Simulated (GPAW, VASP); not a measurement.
# Thermal stress and wafer bow of a (100) sodium chloride film on strontium titanate

Sodium chloride dissolves in water, so a film of it can serve as a release layer between a wafer and something grown on top. It also shrinks far more on cooling than an oxide wafer does. Whoever plans such a layer needs to know what stress remains after cooling, and how far the wafer bows. The first attempt below contains an error, which a check exposes and which is then corrected.

## From mismatch to curvature

The film is taken as free of stress at the process temperature. Being thin, it must follow the in-plane size of the thick wafer, whose own small change of size under the film force is neglected. Cooling by $\Delta T$ therefore imposes the strain

$$\epsilon=(\alpha_f-\alpha_s)\,\Delta T ,$$

positive for tension. The surface is free, so the normal stress vanishes: $C_{11}\epsilon_\perp+2C_{12}\epsilon=0$. Putting this $\epsilon_\perp$ into $\sigma=(C_{11}+C_{12})\epsilon+C_{12}\epsilon_\perp$ gives

$$\sigma=M\epsilon,\qquad M_{100}=C_{11}+C_{12}-\frac{2C_{12}^2}{C_{11}} .$$

This modulus is the same for every rotation of a grain about the film normal, so a (100) texture suffices.

The film force per width, $\sigma h_f$, acts at about $h_s/2$ from the wafer's midplane. Its moment $\sigma h_f h_s/2$ is balanced by the bending moment $M_s h_s^3\kappa/12$. For $h_f\ll h_s$ this is Stoney's formula,

$$\kappa=\frac{6\sigma h_f}{M_s h_s^2}.$$

| quantity | symbol | value | unit | origin |
| --- | --- | --- | --- | --- |
| elastic constant C₁₁ of the film | $C_{11}$ | 45.6 | GPa | computed [1] |
| elastic constant C₁₂ of the film | $C_{12}$ | 11.8 | GPa | computed [1] |
| elastic constant C₁₁ of the wafer | $C^s_{11}$ | 322 | GPa | measured [2] |
| elastic constant C₁₂ of the wafer | $C^s_{12}$ | 104 | GPa | measured [2] |
| linear expansion coefficient of the film | $\alpha_f$ | 39 | 10⁻⁶/K | measured [3] |
| linear expansion coefficient of the wafer | $\alpha_s$ | 9.4 | 10⁻⁶/K | measured [4] |
| cooling from the stress-free temperature | $\Delta T$ | 200 | K | chosen condition |
| film thickness | $h_f$ | 2000 | nm | chosen condition |
| wafer thickness | $h_s$ | 430 | µm | chosen condition |
| wafer diameter | $D$ | 75 | mm | chosen condition |
| measured C₁₁ of the film material, as printed | $C^m_{11}'$ | 0.486 | 1e11 N/m2 | measured [5] |
| measured C₁₂ of the film material, as printed | $C^m_{12}'$ | 0.127 | 1e11 N/m2 | measured [6] |

[1] Computed: VASP 6.6.1, plane waves and PAW, Kohn-Sham DFT, PBE.

[2] Measured: "Resonant Ultrasound Spectroscopy for Irregularly-Shaped Samples and its Application to Uranium Ditelluride" (2023, arXiv:2303.03473); resonant ultrasound spectroscopy; sample A, polished rectangular parallelepiped.

[3] Measured: a printed reference work on epitaxial growth of lead chalcogenide semiconductor layers; linear coefficient near 300 K; 300 K.

[4] Measured: a printed reference work on linear thermal expansion coefficients of inorganic compounds; linear coefficient; 300 K.

[5] Measured: a printed reference work on elastic constants of cubic and hexagonal crystals; C11; 300 K.

[6] Measured: a printed reference work on elastic constants of cubic and hexagonal crystals; C12; 300 K.

The film's elastic constants were computed by density-functional theory with the PBE functional; those of the wafer were measured. Starting structures of one or more of the runs came from the Crystallography Open Database.

## The first attempt

The biaxial moduli of film and wafer are

$$M_f=45.6+11.8-\frac{2\times11.8^2}{45.6}=57.40-6.107=51.29\ \text{GPa},$$

$$M_s=322+104-\frac{2\times104^2}{322}=426-67.18=358.8\ \text{GPa}.$$

The strain and the stress follow:

$$\epsilon=(39-9.4)\times10^{-6}\ \text{K}^{-1}\times200\ \text{K}=5.92\times10^{-3},$$

$$\sigma=51.29\times10^{3}\ \text{MPa}\times5.92\times10^{-3}=303.6\ \text{MPa}.$$

With all lengths in metres and stresses in pascals, the curvature is

$$\kappa=\frac{6\times303.6\times10^{6}\times2000\times10^{-9}}{358.8\times10^{9}\times(430\times10^{-6})^2}=0.05492\ \text{m}^{-1}.$$

A shallow spherical cap departs from its tangent plane by half the curvature times the square of the distance. For the 75 mm wafer this gives

$$\delta=\frac{\kappa D^2}{2}=\frac{0.05492\times(75\times10^{-3})^2}{2}\ \text{m}=154\ \text{µm}.$$

## A check by the slope

The slope of the wafer grows evenly from zero at the centre to $\kappa$ times the radius at the rim. With a radius of roughly 40 mm, the rim slope is about 0.002 and the mean slope about 0.001. Over 40 mm, that mean slope produces a height of about 40 µm, a quarter of the value just found.

The fault lies in the distance. The tangent plane touches the cap at its centre, and from there to the rim is $D/2$, not $D$. Using the diameter as the radius made the sag four times too large. The correct expression is

$$\delta=\frac{\kappa}{2}\left(\frac D2\right)^2=\frac{\kappa D^2}{8}
=\frac{0.05492\times(75\times10^{-3})^2}{8}\ \text{m}=38.6\ \text{µm}.$$

The stress and the curvature precede this step and stand unchanged. The bow is small beside the wafer thickness, as linear plate theory requires.

## Stored energy and a second modulus

Two equal in-plane stresses store the energy density $\tfrac12(\sigma\epsilon+\sigma\epsilon)=M_f\epsilon^2$. Per area of film this is

$$\mathcal G=M_f\epsilon^2h_f=51.29\times10^{9}\times(5.92\times10^{-3})^2\times2000\times10^{-9}=3.6\ \text{J/m}^2 .$$

To test the computed modulus, the same law is applied to constants measured at 300 K. They are $C^m_{11}=0.486\times10^{11}\ \text{N/m}^2=48.6$ GPa and $C^m_{12}=0.127\times10^{11}\ \text{N/m}^2=12.7$ GPa, so that

$$M_m=48.6+12.7-\frac{2\times12.7^2}{48.6}=61.30-6.637=54.66\ \text{GPa},$$

$$\sigma_m=54.66\times10^{3}\ \text{MPa}\times5.92\times10^{-3}=324\ \text{MPa}.$$

| quantity | by hand | reference | unit | hand value less reference |
| --- | --- | --- | --- | --- |
| biaxial modulus of the film | 51.29 | 54.66 (a) | GPa | −3.4 (−6.2 %) |
| curvature | 0.05492 | 0.05503 (b) | 1/m | −1.1×10⁻⁴ (−0.2 %) |

(a) The same law with the measured elastic constants in the data.

(b) Exact result for a bonded bilayer of any thickness ratio (Timoshenko), same moduli and strain.

The curvature is held against Timoshenko's exact result for a bonded bilayer with the same moduli and strain. The agreement shows that the film is thin enough for Stoney's formula; it doesn't test the stress.

The computed modulus is 6.2 % below the one from measured constants. The derivatives of the law show where this comes from. $\partial M/\partial C_{12}=1-4C_{12}/C_{11}$ is close to zero here, because $C_{12}$ is about a quarter of $C_{11}$. $\partial M/\partial C_{11}=1+2(C_{12}/C_{11})^2$ is about 1.1. The shortfall of 3.0 GPa in $C_{11}$ therefore accounts for practically the whole miss.

The stress doesn't inherit the full 6.2 %. Tabulated constants such as these are adiabatic: they hold for vibrations too quick for heat to flow. A film that cools slowly with its wafer exchanges heat freely and follows the isothermal constants. These are lower, $C_{11}$ and $C_{12}$ by the same amount, and $M$ drops with $C_{11}$. For such a film 54.66 GPa and 324 MPa are thus too high, and the computed modulus makes the stress low by less than 6.2 %. How much less can't be worked out here, since that takes a heat capacity, which the data don't include. The wafer's constants, from resonant ultrasound, are adiabatic too; this leaves the stress alone but makes curvature and bow come out slightly too small.

## How far to trust the stress

The expansion coefficients belong to room temperature, and both grow on heating. The film's coefficient supplies most of the mismatch: an error of 5 % in it moves the stress by about 7 %. If the film's coefficient rises more than the wafer's, as is likely for the softer crystal, the stress is underestimated on this account. Growth stress and lattice misfit, where present, add to the thermal part.

The assumption that the film stays elastic is much more serious. Rock salt glides on {110} planes, and in a (100) film four of these six planes lie at 45° to the surface, where they feel a shear stress of half $\sigma$, roughly 150 MPa. Bulk alkali halide crystals commonly flow at shear stresses of only a few megapascals. A thin film resists better, since its dislocations are confined, but substantial relaxation during cooling is to be expected.

Cracking is the other way out. Salt cleaves on the cube planes. Two of their three sets stand upright in this film and are pulled apart by the tension. Cleaving an alkali halide costs roughly a few tenths of a joule per square metre, well below the stored energy per area, so cracking is a real risk if glide doesn't relieve the stress first.

The elastic answer is thus a tension of about 300 MPa and a bow of about 39 µm, concave on the film side. In a real salt film, glide and cracking are likely to leave less than this. Glide lowers stress and bow in the same proportion, so a measured bow would show how much stress has survived.

## What the miss says about rock salt

$C_{11}$ measures chiefly the stiffness of the straight rows of alternating ions along the cube axes. The repulsion between neighbouring ions falls steeply with distance, so a slightly wider lattice is a markedly softer one. PBE tends to make cells too large. The cell used for the elastic constants was also left slightly stretched, under a tension of about 0.2 GPa. Both lower $C_{11}$, in keeping with the sign of the miss.

Heating widens the lattice too, and softens the measured $C_{11}$. The computed $C_{11}$ is static and lacks this softening, so it ought to lie above the room-temperature value, yet it lies below. Its error as a static value, from the functional and the leftover stretch together, must therefore be larger than the 3.0 GPa seen here, with part of it hidden by the missing thermal softening. This doesn't clash with the smaller miss in the stress, which is judged against the warm crystal and not against a static lattice. The argument can't be carried over to $C_{12}$, which in rock salt rises between low temperature and room temperature. A static $C_{12}$ somewhat below the measured 12.7 GPa is therefore no sign of an error. The same steep fall of the repulsion makes the bond between neighbouring ions anharmonic. This contributes to salt's large expansion, and with it to the mismatch that loads the film.

Wall times in the study that this comes from, which may hold more runs than are used here, on shared hosts:

| program | run | level | formula | atoms | k-mesh | cutoff | hardware | runs | wall time |
| --- | --- | --- | --- | --- | --- | --- | --- | --- | --- |
| VASP | SCF | PBEsol | NaCl | 2 | 4×4×4 to 6×6×6 | 400 eV to 450 eV | 4 MPI ranks of Intel Xeon 6975P-C (Granite Rapids) | 4 | not given |
| VASP | cell relaxation | PBEsol | NaCl | 2 | 4×4×4 to 10×10×10 | 260 eV to 600 eV | 4 MPI ranks of Intel Xeon 6975P-C (Granite Rapids) | 20 | not given |
| VASP | cell relaxation | LDA | NaCl | 2 | 6×6×6 | 450 eV | 4 MPI ranks of Intel Xeon 6975P-C (Granite Rapids) | 4 | not given |
| VASP | cell relaxation | PBE | NaCl | 2 | 6×6×6 | 450 eV | 4 MPI ranks of Intel Xeon 6975P-C (Granite Rapids) | 3 | not given |
| VASP | finite displacements and strains | PBE | NaCl | 2 | 6×6×6 | 650 eV | 4 MPI ranks of Intel Xeon 6975P-C (Granite Rapids) | 1 | not given |
| VASP | cell relaxation | PBEsol+D3(BJ) | NaCl | 2 | 6×6×6 | 450 eV | 4 MPI ranks of Intel Xeon 6975P-C (Granite Rapids) | 4 | not given |
| VASP | cell relaxation | r2SCAN | NaCl | 2 | 6×6×6 | 450 eV | 4 MPI ranks of Intel Xeon 6975P-C (Granite Rapids) | 4 | not given |
| VASP | relaxation of atoms (altered settings) | PBEsol | NaCl | 2 | 6×6×6 | 450 eV | 4 MPI ranks of Intel Xeon 6975P-C (Granite Rapids) | 1 | not given |
| VASP | cell relaxation | r2SCAN+rVV10 | NaCl | 2 | 6×6×6 | 450 eV | 4 MPI ranks of Intel Xeon 6975P-C (Granite Rapids) | 4 | not given |
| VASP | cell relaxation | vdW-DF-cx | NaCl | 2 | 6×6×6 | 450 eV | 4 MPI ranks of Intel Xeon 6975P-C (Granite Rapids) | 3 | not given |
| VASP | cell relaxation | RPBE | NaCl | 2 | 6×6×6 | 450 eV | 4 MPI ranks of Intel Xeon 6975P-C (Granite Rapids) | 4 | not given |
| VASP | cell relaxation | HSE06 | NaCl | 2 | 4×4×4 | 450 eV | 4 MPI ranks of Intel Xeon 6975P-C (Granite Rapids) | 3 | not given |
| GPAW | relaxation | LDA | SrTiO3 | 5 | 6×6×6 | 650 eV | 1 thread of Arm Neoverse V2 | 1 | 64 s |
